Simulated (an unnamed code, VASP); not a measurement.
**GaN in two plane-wave programs**

Aim: how closely do two programs agree when they are given the same cell, functional and k mesh? The cell is taken from a series of runs on this material, whose earlier steps may have relaxed or scaled it; both programs get it as it stands.

Main program and level: unnamed code; plane waves, with VASP 6.6.1 beside it; single point at PBE.

### 1. Starting point

Symmetry: Cm, No. 8, monoclinic system. Conventional cell: a = 5.520 Å, b = 3.187 Å, c = 3.187 Å, α = 90.00°, β = 125.26°, γ = 90.00°. Nearest to Ga lie 4 N at 1.92 to 1.98 Å. Nearest to N lie 4 Ga at 1.92 to 1.98 Å. Farther neighbours and most contacts between anions are not listed. That group holds within 0.01 Å; judged at 0.001 Å it is P1 (No. 1).

As a file:

```xyz
2
Lattice="0.0000 2.2535 2.2535 2.2535 0.0000 2.2535 2.2535 2.2535 0.0000" Properties=species:S:1:pos:R:3 pbc="T T T"
Ga    4.4912    2.2560    2.2642
N     3.3911    3.3783    3.3593
```

### 2. VASP: single point, PBE

A single point gives forces, pressure and levels at one fixed geometry, so differences don't come from the geometry; what else differs is listed under the comparison.

Lines of VASP's logs that name or quote its potential files are left out.

File INCAR:

```
SYSTEM = GaN
PREC = Accurate
ENCUT = 680
EDIFF = 1E-06
NELM = 100
ISMEAR = -1
SIGMA = 0.05
LREAL = .FALSE.
ALGO = Normal
GGA = PE
NBANDS = 15
LORBIT = 11
LWAVE = .FALSE.
LCHARG = .FALSE.
KPAR = 2
ISIF = 2
```

File POSCAR:

```
GaN
1.0
    0.0000000000      2.2535006075      2.2535006075
    2.2535006075      0.0000000000      2.2535006075
    2.2535006075      2.2535006075      0.0000000000
Ga N
1 1
Direct
    0.0064260000      0.9983140000      0.9946900000
    0.7425010000      0.7481970000      0.7566230000
```

File KPOINTS:

```
Automatic mesh
0
Gamma
10 10 10
0 0 0
```

The projector-augmented-wave data sets are Ga_d_GW and N_GW (PBE family, release 64).

Run with:

```console
> mpirun -np 2 vasp_std
```

Numbers of over 12 decimals in the logs are rounded to 6 here.

Output:

```text
[banner, memory and clock lines left out]
running    2 mpi-ranks, on    1 nodes
 distrk:  each k-point on    1 cores,    2 groups
 distr:  one band on    1 cores,    1 groups

 POSCAR found type information on POSCAR GaN
 POSCAR found :  2 types and       2 ions
 LDA part: xc-table for (Slater+PW92), standard interpolation
 POSCAR, INCAR and KPOINTS ok, starting setup
 FFT: planning ... GRIDC
 FFT: planning ... GRID_SOFT
 FFT: planning ... GRID
 WAVECAR not read
 entering main loop
       N       E                     dE             d eps       ncg     rms          rms(c)
DAV:   1     0.158736804246E+03    0.15874E+03   -0.12456E+04 16068   0.255E+03
DAV:   2     0.141895186546E+01   -0.15732E+03   -0.14744E+03 16408   0.484E+02
DAV:   3    -0.137150938714E+02   -0.15134E+02   -0.14972E+02 19506   0.158E+02
DAV:   4    -0.141278402496E+02   -0.41275E+00   -0.41263E+00 17510   0.308E+01
DAV:   5    -0.141437156411E+02   -0.15875E-01   -0.15875E-01 21715   0.641E+00    0.106E+01
DAV:   6    -0.121384055396E+02    0.20053E+01   -0.53023E+00 24402   0.564E+01    0.442E+00
DAV:   7    -0.121421070559E+02   -0.37015E-02   -0.34366E-01 19684   0.112E+01    0.313E+00
DAV:   8    -0.121399640797E+02    0.21430E-02   -0.68915E-02 17067   0.489E+00    0.767E-01
DAV:   9    -0.121357220530E+02    0.42420E-02   -0.12691E-02 22319   0.357E+00    0.875E-02
DAV:  10    -0.121360052853E+02   -0.28323E-03   -0.10557E-03 17200   0.503E-01    0.234E-02
DAV:  11    -0.121360176141E+02   -0.12329E-04   -0.39348E-05 22533   0.725E-02    0.133E-02
DAV:  12    -0.121360166611E+02    0.95304E-06   -0.56275E-06 18921   0.448E-02
   1 F= -.12136017E+02 E0= -.12136017E+02  d E =-.387013E-09
```

From OUTCAR (step 2):

```text
ion  position               nearest neighbor table
   1  0.006  0.998  0.995-   2 1.92   2 1.95   2 1.96   2 1.98
   2  0.743  0.748  0.757-   1 1.92   1 1.95   1 1.96   1 1.98

  LATTYP: Found a face centered cubic cell.
 ALAT       =     4.5070012150

 Subroutine GETGRP returns: Found  1 space group operations
 (whereof  1 operations were pure point group operations)

The static configuration has the point symmetry C_1 .

 Found    504 irreducible k-points:

   k-points           NKPTS =    504   k-points in BZ     NKDIM =    504   number of bands    NBANDS=     15

   dimension x,y,z NGX =    28 NGY =   28 NGZ =   28
   dimension x,y,z NGXF=    56 NGYF=   56 NGZF=   56

   ENCUT  =  680.0 eV  49.98 Ry    7.07 a.u.   6.78  6.78  6.78*2*pi/ulx,y,z

   NELECT =      18.0000    total number of electrons

 k-points in reciprocal lattice and weights: Automatic mesh
   0.00000000  0.00000000  0.00000000       0.001
   0.10000000  0.00000000  0.00000000       0.002
   0.00000000  0.10000000  0.00000000       0.002
   0.00000000  0.00000000  0.10000000       0.002
   0.10000000  0.10000000  0.10000000       0.002
   0.20000000  0.00000000  0.00000000       0.002
   0.00000000  0.20000000  0.00000000       0.002
   0.00000000  0.00000000  0.20000000       0.002
   0.20000000  0.20000000  0.20000000       0.002
[...]
-0.30000000  0.20000000  0.50000000       0.002
   0.20000000  0.50000000 -0.30000000       0.002

 average (electrostatic) potential at core
       1 -63.7365       2 -61.4091

 E-fermi :   6.0184

 k-point     1 :       0.0000    0.0000    0.0000
  band No.  band energies     occupation
    ...
      5      -8.0706      2.00000
      6      -8.0700      2.00000
      7       5.0033      2.00000
      8       5.1050      2.00000
      9       5.1672      2.00000
     10       6.8196      0.00000
     11      15.3324      0.00000
     12      15.3771      0.00000
     13      15.4691      0.00000
     14      22.7111      0.00000
    ...

 k-point     2 :       0.1000    0.0000    0.0000
  band No.  band energies     occupation
    ...
      5      -8.0718      2.00000
      6      -8.0713      2.00000
      7       3.9198      2.00000
      8       4.9904      2.00000
      9       5.0557      2.00000
     10       7.6640      0.00000
     11      14.9656      0.00000
     12      15.5040      0.00000
     13      15.5638      0.00000
     14      22.4944      0.00000
    ...

 k-point     3 :       0.0000    0.1000    0.0000
  band No.  band energies     occupation
    ...
      5      -8.0718      2.00000
      6      -8.0713      2.00000
      7       3.9902      2.00000
      8       4.9153      2.00000
      9       5.0577      2.00000
     10       7.6779      0.00000
     11      14.8794      0.00000
     12      15.4851      0.00000
     13      15.6446      0.00000
     14      22.5250      0.00000
    ...

  Total        0.7315862      0.7453193      0.7258896     -0.2786221      0.2362705     -0.0706439
  in kB       51.2121566     52.1734918     50.8133840    -19.5039756     16.5392971     -4.9451800
  external PRESSURE =      51.3996775 kB  Pullay stress =       0.0000000 kB

  energy-cutoff  :      680.00
  volume of cell :       22.89
      direct lattice vectors                 reciprocal lattice vectors
     0.000000000  2.253500607  2.253500607    -0.221877020  0.221877020  0.221877020
     2.253500607  0.000000000  2.253500607     0.221877020 -0.221877020  0.221877020
     2.253500607  2.253500607  0.000000000     0.221877020  0.221877020 -0.221877020

 POSITION                                       TOTAL-FORCE (eV/Angst)
 -----------------------------------------------------------------------------------
      4.49124      2.25602      2.26418         0.338830     -0.101584     -0.399154
      3.39111      3.37828      3.35929        -0.338830      0.101584      0.399154
 -----------------------------------------------------------------------------------
    total drift:                                0.000253      0.000025     -0.000257

  FREE ENERGIE OF THE ION-ELECTRON SYSTEM (eV)
  ---------------------------------------------------
  free  energy   TOTEN  =       -12.1360166611 eV

  energy  without entropy=      -12.1360166607  energy(sigma->0) =      -12.13601666

 total charge
# of ion       s       p       d       tot
------------------------------------------
    1        0.783   0.900  10.180  11.862
    2        1.197   2.444   0.000   3.642
--------------------------------------------------
tot          1.980   3.344  10.180  15.504

[... 3 further parts left out ...]
```

The run ends at a pressure of 5.14 GPa, with forces up to 0.53 eV/Å.

### 3. The unnamed code: single point, PBE

The unnamed code runs on its default PAW (the set named soft_2) files.

The same cell, functional, mesh and smearing now go to the unnamed code, which takes its cutoff from its data sets.

File input.yaml:

```yaml
crystal:
  lattice:
    - [0.0, 2.2535006075, 2.2535006075]
    - [2.2535006075, 0.0, 2.2535006075]
    - [2.2535006075, 2.2535006075, 0.0]
  atoms:
    - { symbol: Ga, position: [0.006426, -0.001686, -0.00531] }
    - { symbol: "N", position: [0.742501, 0.748197, 0.756623] }
hamiltonian:
  xc: pbe
  pseudopotentials: { kind: paw }
kpoints:
  mp_grid: { grid: [10, 10, 10] }
scf:
  occupations: { method: fermi_dirac, width: 0.05 }
  n_extra_bands: 4
output:
  forces: true
  stress: true
  eigenvalues: true
```

Run with:

```console
> dft run input.yaml --threads 2 --pin off --max-ram 4608MiB --backend cpu --events-out ev --progress --plain --runs-dir out
```

Output:

```text
scf.n_extra_bands = 4 over 9 filled bands (N_el = 18.0): the run solves 13 bands
Engine: dft, x86_64-unknown-linux-gnu
Pseudopotentials: kind: paw
Pseudopotential: Ga, paw, valence charge 13, recommended cutoff 420 eV (normal), Ga.paw
Pseudopotential: N, paw, valence charge 5, recommended cutoff 420 eV (normal), N.paw
Functional definition: PBE
  parameter kappa = 0.804
  parameter beta = 0.066725
  exchange = pbe_x(kappa = kappa, mu = beta*pi^2/3)
  correlation = pbe_c(beta = beta)
Crystal: 2 atoms, lattice volume = 22.888 Å³
Basis set: ecut = 420 eV, 459 PW (Γ), exchange–correlation on 48×48×48 points (8 copies of the dense FFT grid, shifted against one another)
Bands: 13, of which v1, the nominal top of the filled ones, is band 9 counted from 1 (8 counted from 0)
Symmetry: 1 space group operations
Space group: P1 (ITA 1), of the structure as read, at distance tolerance 2.8e-5 Å
k-points: 504 of 1000 (time reversal used)
Non-local potential: Ga, projectors of the file, l = 0: 2, l = 1: 2, l = 2: 3, l = 3: 1
Non-local potential: N, projectors of the file, l = 0: 2, l = 1: 2, l = 2: 1
PAW form: soft (Blöchl's): semilocal exchange-correlation on the pseudo side does not see the compensation charge
PAW one-centre angular grid: Ga, 590 points (default); XC on 64 Gauss nodes
PAW one-centre angular grid: N, 110 points (default); XC on 64 Gauss nodes
Initial density: superposition of atomic densities (neutral atoms: chi_scale 0, normalization atom), corrected by the library's trained network
Initial wavefunctions: pseudopotential atomic-orbital guess
Functional: x = pbe(κ = 0.804, μ = 0.219515), c = pbe(β = 0.066725)
SCF iter   1: F=—  HF=-4167.886832 eV  |F-HF|=—  |Δ(HF+E_count)|=         —  Δρ=6.37e-4  dr2=3.10e-5  ethr=1.77e-3  ⟨swp⟩=5.0  Hψ=34121  notcnv=0
preconditioner: auto → none  [insulator: Δε(μ)=1.642 eV  Ē_g=18.753 eV  σ=0.050 eV  W_gap=1.00  n_scr=8 (ndim 8)  ℏωp=32.9 eV  f_vac=0.001  D(μ)=0.00/eV (n_scr^D=0)  ε∞_Penn≈4.1]
SCF iter   2: F=—  HF=-4167.887119 eV  |F-HF|=—  |Δ(HF+E_count)|=   2.86e-4  Δρ=3.46e-4  dr2=9.48e-6  ethr=1.72e-7  ⟨swp⟩=2.7  Hψ=15763  notcnv=0
SCF iter   3: F=—  HF=-4167.887162 eV  |F-HF|=—  |Δ(HF+E_count)|=   4.37e-5  Δρ=1.24e-4  dr2=1.23e-6  ethr=5.27e-8  ⟨swp⟩=2.0  Hψ=10737  notcnv=0
SCF iter   4: F=—  HF=-4167.887169 eV  |F-HF|=—  |Δ(HF+E_count)|=   6.86e-6  Δρ=2.36e-5  dr2=9.65e-8  ethr=6.83e-9  ⟨swp⟩=2.0  Hψ=11088  notcnv=0
iter 5 did not close the SCF: its close was put off for the readings that it lacked (scf_convergence_deferred on its scf_iter line)
SCF iter   5: F=-4167.887169 eV  HF=-4167.887169 eV  |F-HF|=5.95e-9  |Δ(HF+E_count)|=   2.21e-8  Δρ=1.05e-5  dr2=9.34e-9  ethr=5.36e-10  ⟨swp⟩=2.0  Hψ=11088  notcnv=0
SCF iter   6: F=-4167.887169 eV  HF=-4167.887169 eV  |F-HF|=8.19e-11  |Δ(HF+E_count)|=   8.50e-9  Δρ=1.68e-6  dr2=2.44e-10  ethr=5.19e-11  ⟨swp⟩=1.3  Hψ=20704  notcnv=0
SCF 1 converged in 6 iterations: F = -4167.887169 eV  dr2 = 2.44e-10
  greatest PAW one-centre occupation: 0.995 electrons in one spin orbital (limit 2), on the Ga atom at site 0 (counted from 0), in its partial waves of l = 2
SCF converged after 6 iterations
Free energy (F): -4167.887169 eV
Harris-Foulkes:  -4167.887169 eV  (|F-HF|=8.19e-11)
Internal energy: -4167.887169 eV  (E = F + TS)
E sigma→0 (E₀):  -4167.887169 eV
Fermi energy:    10.568353 eV
--- Per-component energies (eV) ---
  E_band       = -5.684250
  E_kinetic    = 247.150852
  E_local      = -1950.192608  (includes V_loc(G=0)·N_el)
  E_nonlocal   = 474.302236
  E_hartree    = 897.197174
  E_xc         = -128.828279
  E_vxc        = -134.173338  (∫ρ·V_xc dr)
  E_paw        = -2120.232598  (= ΣΔE_a)
  E_vpaw       = -437.165236  (= ΣTr[D̂ρ^β])
  E_aug_tail   = 0.000122  (compensation charges beyond the density's cutoff)
  E_ewald      = -1587.284067
  E_smearing   = -0.000000  (= −TS)
  E_closure    = -0.000000  (closes the sum)
  Σ components = -4167.887169   (vs F -4167.887169, Δ=0.00e0)
--- Forces (eV/Å), atoms counted from 1 ---
  atom   1  Ga     0.33992049    -0.10253182    -0.40055834
  atom   2  N     -0.33992003     0.10253184     0.40055779
  max |Σ_I F_I| component: 5.49e-7 eV/Å
--- Stress (GPa, compression-positive) ---
        5.186423      -1.960402      -0.501316
       -1.960402       5.282053       1.662538
       -0.501316       1.662538       5.146145
  P = ⅓ Tr σ = 5.2049 GPa (52.049 kbar)
--- Band table (eV; the first three rows and the last of 504) ---
  k-point 0: bands = [... 5 lower, -3.5234, 9.5600, 9.6609, 9.7225, 11.3672, 19.9077, 19.9517, 20.0426]
  k-point 1: bands = [... 5 lower, -3.5245, 8.6064, 9.4620, 9.5629, 12.2365, 19.4074, 20.0901, 20.2073]
  k-point 2: bands = [... 5 lower, -3.5233, 6.8030, 9.2012, 9.3185, 13.3096, 18.6284, 20.2861, 20.4735]
  k-point 503: bands = [... 5 lower, -2.2586, 2.6335, 8.5687, 8.7995, 14.2765, 18.3647, 19.7931, 20.2266]
```

It took 3.2 s on 2 threads of Intel Xeon Platinum 8559C (Emerald Rapids), shared host; peak memory 0.5 GiB.

In the SCF lines HF is the Harris–Foulkes energy and dr2 the Hartree energy of the density residual, in eV; the loop may stop once dr2 is under the threshold and the program's other checks hold. Hψ counts applications of the Hamiltonian.

The run ends at a pressure of 5.20 GPa, with forces up to 0.54 eV/Å.

### 4. Differences

Known differences besides the PAW data sets themselves: the cutoff is 420 eV in the unnamed code and 680 eV in VASP; VASP leaves aspherical gradient terms in its spheres out (LASPH is not set), the unnamed code keeps them. Total energies have different zeros and are not compared.

Both answers:

```tsv
quantity	unnamed code	VASP	difference
pressure (GPa)	5.20	5.14	+0.06
gap on the k mesh (eV)	1.645	1.652	-0.008
```

Forces (eV/Å; atoms numbered as in POSCAR):

```tsv
atom	unnamed code x, y, z	VASP x, y, z
Ga1	0.340, -0.103, -0.401	0.339, -0.102, -0.399
N2	-0.340, 0.103, 0.401	-0.339, 0.102, 0.399
```

The forces differ by 1.2 meV/Å r.m.s., which is 0.4 % of the r.m.s. force of 0.31 eV/Å (both taken over all components). The unnamed code's pressure holds a Pulay correction of 0.51 GPa; VASP's holds none.

### 5. Further runs

How far does this hang on the set-up? Further runs change one program's set-up at a time, as the table lists.

```tsv
run	r.m.s. force difference (% of the r.m.s. force)
as above	0.38
VASP with the data sets Ga_h and N_h and a cutoff of 1210 eV	1.1
```

### 6. Results

| Property | Result |
| --- | --- |
| r.m.s. force difference (single point, PBE) | 0.38 % of the r.m.s. force |

In words: The r.m.s. force difference is 0.38 % of the r.m.s. force (single point, PBE), within the 3 % picked in this series as the mark of a large difference. For single point, PBE: no further run halves the r.m.s. force difference (one raises it to 1.1 % of the r.m.s. force). Differences of this kind measure data sets and numerical settings, not the functional's error against experiment.

[Lines on the potential files, build, host, timing and source positions are cut from VASP's logs without a mark.]

[Logs are printed without paths, hosts, clocks, repeated set-up lines and the standing remarks that a program may print on its own settings, such as how far it seeks lower states.]

[Hosts, paths, dates, database ids (printed as entryN), source tags and the programs' standing remarks are cut or masked in the printed files.]
